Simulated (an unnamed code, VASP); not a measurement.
## AlPO4 in two plane-wave programs

Wanted: the spread between two codes on one cell, functional and k mesh. The two relaxations start from unlike cells of this crystal (the structure described is the unnamed code's start), so only their ends are compared.

Program: the unnamed code. Level of theory: plane waves, with VASP 6.6.1 beside it; PBE. Results are calculated unless marked as measured.

## Step 1: The structure

It takes space group P3_221 (No. 154, trigonal). Conventional cell: a = 4.944 Å, b = 4.944 Å, c = 10.950 Å, α = 90.00°, β = 90.00°, γ = 120.00°. Nearest to P lie 4 O at 1.52 to 1.53 Å. Nearest to Al lie 4 O at 1.73 to 1.74 Å. O has 1 P at 1.52 Å and 1 Al at 1.74 Å nearest. O has 1 P at 1.53 Å and 1 Al at 1.73 Å nearest. Farther neighbours and most contacts between anions are not listed.

## Step 2: VASP: relaxation of cell and atoms, PBE

The relaxed volume is the usual yardstick between codes: in a stiff, nearly cubic crystal its relative difference is about their pressure difference at one cell divided by the bulk modulus.

Lines of VASP's logs that name or quote its potential files are left out.

Contents of INCAR:

```
SYSTEM = AlPO4
PREC = Accurate
ENCUT = 600
EDIFF = 1E-07
NELM = 120
ISMEAR = -1
SIGMA = 0.05
LREAL = .FALSE.
ALGO = Normal
GGA = PE
NBANDS = 66
LORBIT = 11
LWAVE = .FALSE.
LCHARG = .FALSE.
ISIF = 3
IBRION = 2
NSW = 80
EDIFFG = -0.005
LASPH = .TRUE.
GGA_COMPAT = .FALSE.
NELMIN = 4
EFERMI = MIDGAP
KPAR = 4
```

Contents of POSCAR:

```
AlPO4
1.0
    5.0477533845      0.0000000000      0.0000000000
   -2.5238766923      4.3714822469      0.0000000000
    0.0000000000      0.0000000000     11.1533980784
P Al O
3 3 12
Direct
    0.5270480335      0.5270479887      0.0000000000
    0.0000000448      0.4729520113      0.3333333333
    0.4729520560      0.0000000000      0.6666666667
    0.5275933745      0.5275933297      0.5000000000
    0.0000000448      0.4724066703      0.8333333333
    0.4724067151      0.0000000000      0.1666666667
    0.1695500840      0.7523608647      0.7213476333
    0.8304500056      0.5828108254      0.9453190333
    0.5828108702      0.8304499607      0.0546809667
    0.7523609095      0.1695500393      0.2786523667
    0.2476391801      0.4171891746      0.3880143000
    0.4171892194      0.2476391353      0.6119857000
    0.1360603345      0.7187881626      0.2346631943
    0.8639397551      0.5827278729      0.4320034724
    0.5827279177      0.8639397103      0.5679965276
    0.7187882074      0.1360602897      0.7653368057
    0.2812118822      0.4172721271      0.9013298609
    0.4172721719      0.2812118374      0.0986701391
```

Contents of KPOINTS:

```
Automatic mesh
0
Gamma
4 4 2
0 0 0
```

Potentials, in the order of the species: P, Al and O (PBE family, release 64).

Started as:

```bash
> mpirun -np 4 vasp_std
```

Numbers of over 12 decimals in the logs are rounded to 6 here.

Log:

```text
[banner, memory and clock lines left out]
running    4 mpi-ranks, on    1 nodes
 distrk:  each k-point on    1 cores,    4 groups
 distr:  one band on    1 cores,    1 groups

 POSCAR found type information on POSCAR P AlO
 POSCAR found :  3 types and      18 ions
|                                                                             |
|               ----> ADVICE to this user running VASP <----                  |
|                                                                             |
|     You have a (more or less) 'large supercell' and for larger cells it     |
|     might be more efficient to use real-space projection operators.         |
|     Therefore, try LREAL= Auto in the INCAR file.                           |
|     Mind: For very accurate calculation, you might also keep the            |
|     reciprocal projection scheme (i.e. LREAL=.FALSE.).                      |
|                                                                             |

 LDA part: xc-table for (Slater+PW92), standard interpolation
 POSCAR, INCAR and KPOINTS ok, starting setup
 FFT: planning ... GRIDC
 FFT: planning ... GRID_SOFT
 FFT: planning ... GRID
 WAVECAR not read
 entering main loop
       N       E                     dE             d eps       ncg     rms          rms(c)
DAV:   1     0.659116959935E+03    0.65912E+03   -0.53513E+04  1056   0.150E+03
DAV:   2    -0.100909680849E+03   -0.76003E+03   -0.73503E+03  1306   0.326E+02
DAV:   3    -0.152507462456E+03   -0.51598E+02   -0.51311E+02  1296   0.907E+01
DAV:   4    -0.153228010705E+03   -0.72055E+00   -0.71829E+00  1312   0.115E+01
DAV:   5    -0.153242863515E+03   -0.14853E-01   -0.14838E-01  1296   0.159E+00    0.418E+01
DAV:   6    -0.134482019988E+03    0.18761E+02   -0.71426E+01  1264   0.323E+01    0.220E+01
DAV:   7    -0.134617370040E+03   -0.13535E+00   -0.29804E+00  1264   0.609E+00    0.534E+00
DAV:   8    -0.134623040872E+03   -0.56708E-02   -0.89520E-02  1312   0.149E+00    0.256E+00
DAV:   9    -0.134653333406E+03   -0.30293E-01   -0.61470E-02  1200   0.133E+00    0.308E-01
DAV:  10    -0.134655075426E+03   -0.17420E-02   -0.23043E-03  1336   0.205E-01    0.152E-01
DAV:  11    -0.134656207469E+03   -0.11320E-02   -0.87690E-04  1200   0.135E-01    0.290E-02
DAV:  12    -0.134656220301E+03   -0.12832E-04   -0.81360E-05  1336   0.413E-02    0.128E-02
DAV:  13    -0.134656227357E+03   -0.70559E-05   -0.16778E-05  1216   0.169E-02    0.622E-03
DAV:  14    -0.134656228632E+03   -0.12746E-05   -0.63017E-07  1232   0.480E-03    0.287E-03
DAV:  15    -0.134656229557E+03   -0.92512E-06   -0.10659E-06  1208   0.435E-03    0.122E-03
DAV:  16    -0.134656229545E+03    0.12305E-07   -0.50269E-08   920   0.126E-03
   1 F= -.13465623E+03 E0= -.13465623E+03  d E =-.134656E+03
[...]
2 F= -.13465623E+03 E0= -.13465623E+03  d E =0.419335E-05
[...]
3 F= -.13465625E+03 E0= -.13465625E+03  d E =-.202434E-04
[...]
4 F= -.13465625E+03 E0= -.13465625E+03  d E =0.179986E-05
 trial-energy change:    0.000002  1 .order   -0.000000   -0.000015    0.000015
 step:   0.3704(harm=  0.4498)  dis= 0.00010  next Energy=  -134.656253 (dE=-0.307E-05)
 bond charge predicted
       N       E                     dE             d eps       ncg     rms          rms(c)
DAV:   1    -0.134656257475E+03   -0.95660E-05   -0.13216E-03  1072   0.164E-01    0.227E-02
DAV:   2    -0.134656254576E+03    0.28988E-05   -0.41472E-05  1344   0.272E-02    0.602E-03
DAV:   3    -0.134656253771E+03    0.80510E-06   -0.20156E-06  1328   0.644E-03    0.265E-03
DAV:   4    -0.134656253596E+03    0.17543E-06   -0.62348E-07  1240   0.330E-03    0.158E-03
DAV:   5    -0.134656253481E+03    0.11526E-06   -0.59256E-08   768   0.119E-03    0.959E-04
DAV:   6    -0.134656253438E+03    0.42246E-07   -0.11519E-08   680   0.456E-04
   5 F= -.13465625E+03 E0= -.13465625E+03  d E =-.365027E-05
 curvature:  -0.27 expect dE=-0.116E-05 dE for cont linesearch -0.162E-06
 trial: gam= 0.03865 g(F)=  0.346E-05 g(S)=  0.865E-06 ort = 0.358E-05 (trialstep = 0.790E+00)
 search vector abs. value=  0.464E-05
 reached required accuracy - stopping structural energy minimisation
```

Parts of OUTCAR (step 2):

```text
ion  position               nearest neighbor table
   1  0.527  0.527  0.000-   9 1.54   8 1.54  18 1.54  17 1.54   6 3.14   5 3.14   6 3.14   5 3.14

  LATTYP: Found a hexagonal cell.
 ALAT       =     5.0477533845
 C/A-ratio  =     2.2095766629

 Subroutine GETGRP returns: Found  6 space group operations
 (whereof  2 operations were pure point group operations)

The static configuration has the point symmetry C_2 .
 The point group associated with its full space group is D_3 .

 Found      8 irreducible k-points:

   k-points           NKPTS =      8   k-points in BZ     NKDIM =      8   number of bands    NBANDS=     66

   dimension x,y,z NGX =    40 NGY =   40 NGZ =   90
   dimension x,y,z NGXF=    80 NGYF=   80 NGZF=  180

   ENCUT  =  600.0 eV  44.10 Ry    6.64 a.u.  10.08 10.08 22.28*2*pi/ulx,y,z

   NELECT =      96.0000    total number of electrons

 k-points in reciprocal lattice and weights: Automatic mesh
   0.00000000  0.00000000  0.00000000       0.031
   0.25000000  0.00000000  0.00000000       0.188
   0.50000000  0.00000000  0.00000000       0.094
   0.25000000  0.25000000  0.00000000       0.188
   0.00000000  0.00000000  0.50000000       0.031
   0.25000000  0.00000000  0.50000000       0.188
   0.50000000  0.00000000  0.50000000       0.094
   0.25000000  0.25000000  0.50000000       0.188

 average (electrostatic) potential at core
       1 -88.3039       2 -88.3039       3 -88.3039       4 -77.3319       5 -77.3319
       6 -77.3319       7 -73.1868       8 -73.1868       9 -73.1868      10 -73.1868
      11 -73.1868      12 -73.1868      13 -73.1732      14 -73.1732      15 -73.1732
      16 -73.1732      17 -73.1732      18 -73.1732

 E-fermi :   3.2054

 k-point     1 :       0.0000    0.0000    0.0000
  band No.  band energies     occupation
    ...
     44       0.1488      2.00000
     45       0.1488      2.00000
     46       0.2269      2.00000
     47       0.2269      2.00000
     48       0.3018      2.00000
     49       6.0324      0.00000
     50       7.8509      0.00000
     51       7.8509      0.00000
     52       9.2454      0.00000
     53       9.2659      0.00000
    ...

 k-point     2 :       0.2500    0.0000    0.0000
  band No.  band energies     occupation
    ...
     44       0.0216      2.00000
     45       0.0692      2.00000
     46       0.1971      2.00000
     47       0.2592      2.00000
     48       0.2831      2.00000
     49       6.8592      0.00000
     50       8.2050      0.00000
     51       8.3521      0.00000
     52       9.2947      0.00000
     53       9.3390      0.00000
    ...

 k-point     3 :       0.5000    0.0000    0.0000
  band No.  band energies     occupation
    ...
     44      -0.1571      2.00000
     45      -0.0924      2.00000
     46       0.1721      2.00000
     47       0.2265      2.00000
     48       0.3734      2.00000
     49       8.1708      0.00000
     50       8.6670      0.00000
     51       8.8486      0.00000
     52       9.1339      0.00000
     53       9.6619      0.00000
    ...

  Total        0.0099937      0.0099937     -0.0110953     -0.0000000      0.0000000      0.0000000
  in kB        0.0650857      0.0650857     -0.0722597     -0.0000000      0.0000000      0.0000000
  external PRESSURE =       0.0193039 kB  Pullay stress =       0.0000000 kB

  energy-cutoff  :      600.00
  volume of cell :      246.01
      direct lattice vectors                 reciprocal lattice vectors
     5.047201174  0.000000000  0.000000000     0.198129610  0.114390195 -0.000000000
    -2.523600587  4.371004019 -0.000000000    -0.000000000  0.228780389 -0.000000000
     0.000000000  0.000000000 11.151165318    -0.000000000  0.000000000  0.089676726

 POSITION                                       TOTAL-FORCE (eV/Angst)
 -----------------------------------------------------------------------------------
      1.33009      2.30378     -0.00000        -0.000307     -0.000532      0.000000
     -1.19351      2.06722      3.71706        -0.000307      0.000532      0.000000
     -0.13657      4.37100      7.43411         0.000614      0.000000      0.000000
      1.33141      2.30607      5.57558         0.000343      0.000594      0.000000
     -1.19219      2.06493      9.29264         0.000343     -0.000594      0.000000
      2.38438      0.00000      1.85853        -0.000685     -0.000000      0.000000
     -1.04296      3.28856      8.04398        -0.002096      0.001729     -0.000200
      2.72071      2.54751     10.54129        -0.000449      0.002679      0.000200
      0.84585      3.62995      0.60987         0.002545      0.000950     -0.000200
      3.36945      0.74105      3.10718         0.002545     -0.000950      0.000200
      0.19711      1.82350      4.32693        -0.000449     -0.002679     -0.000200
      1.48064      1.08245      6.82424        -0.002096     -0.001729      0.000200
     -1.12722      3.14195      2.61682        -0.001714      0.000936      0.000554
      2.88980      2.54718      4.81729         0.000046      0.001952     -0.000554
      0.76102      3.77623      6.33387         0.001668      0.001016      0.000554
      3.28462      0.59477      8.53435         0.001668     -0.001016     -0.000554
      0.36620      1.82382     10.05093         0.000046     -0.001952      0.000554
      1.39638      1.22905      1.10024        -0.001714     -0.000936     -0.000554
 -----------------------------------------------------------------------------------
    total drift:                               -0.000785      0.000167     -0.000042

  FREE ENERGIE OF THE ION-ELECTRON SYSTEM (eV)
  ---------------------------------------------------
  free  energy   TOTEN  =      -134.6562534384 eV

  energy  without entropy=     -134.6562534384  energy(sigma->0) =     -134.65625344

 reached required accuracy - stopping structural energy minimisation

 total charge
# of ion       s       p       d       tot
------------------------------------------
    1        0.895   1.496   0.000   2.392
    2        0.895   1.496   0.000   2.392
    3        0.895   1.496   0.000   2.392
    4        0.324   0.427   0.000   0.751
    5        0.324   0.427   0.000   0.751
    6        0.324   0.427   0.000   0.751
    7        1.550   3.677   0.000   5.227
    8        1.550   3.677   0.000   5.227
    9        1.550   3.677   0.000   5.227
   10        1.550   3.677   0.000   5.227
   11        1.550   3.677   0.000   5.227
   12        1.550   3.677   0.000   5.227
   13        1.550   3.678   0.000   5.228
   14        1.550   3.678   0.000   5.228
   15        1.550   3.678   0.000   5.228
   16        1.550   3.678   0.000   5.228
   17        1.550   3.678   0.000   5.228
   18        1.550   3.678   0.000   5.228
--------------------------------------------------
tot         22.255  49.898   0.000  72.153

[... 3 further parts left out ...]
```

CONTCAR:

```
AlPO4
   1.00000000000000
     5.0472011737520530    0.0000000000000063    0.0000000000000000
    -2.5236005869260150    4.3710040185005994   -0.0000000000000000
     0.0000000000000000    0.0000000000000000   11.1511653183635211
  P               Al              O
     3     3    12
Direct
     0.5270595575894013    0.5270595127893977    0.0000000000000000
     0.0000000447999965    0.4729404872106024    0.3333333332999970
     0.4729405319105974    1.0000000000000000    0.6666666667000030
     0.5275842890132838    0.5275842442132799    0.5000000000000000
     0.0000000447999968    0.4724157557867201    0.8333333332999970
     0.4724158005867163    0.0000000000000000    0.1666666667000030
     0.1695378761775194    0.7523571709558132    0.7213578623317997
     0.8304622134224808    0.5828193394782958    0.9453088042682015
     0.5828193842782925    0.8304621685224824    0.0546911957317985
     0.7523572157558098    0.1695378314775175    0.2786421376682003
     0.2476428738441905    0.4171806605217043    0.3880245290318027
     0.4171807053217079    0.2476428290441868    0.6119754709681974
     0.1360724747734806    0.7188171454419438    0.2346676995446259
     0.8639276148265200    0.5827447154684667    0.4319989671553700
     0.5827447602684632    0.8639275700265232    0.5680010328446300
     0.7188171902419471    0.1360724299734769    0.7653323004553741
     0.2811828993580531    0.4172552845315332    0.9013343661446270
     0.4172553293315369    0.2811828545580564    0.0986656338553730
```

The run keeps the 6 symmetry operations of its start, so it cannot find a distortion of lower symmetry.

[end of part 1 of 2]

[Lines on the potential files, build, host, timing and source positions are cut from VASP's logs without a mark.]

[Logs are printed without paths, hosts, clocks, repeated set-up lines and the standing remarks that a program may print on its own settings, such as how far it seeks lower states.]

[Hosts, paths, dates, database ids (printed as entryN), source tags and the programs' standing remarks are cut or masked in the printed files.]

[VASP runs that did not converge can be left out without a line of their own.]
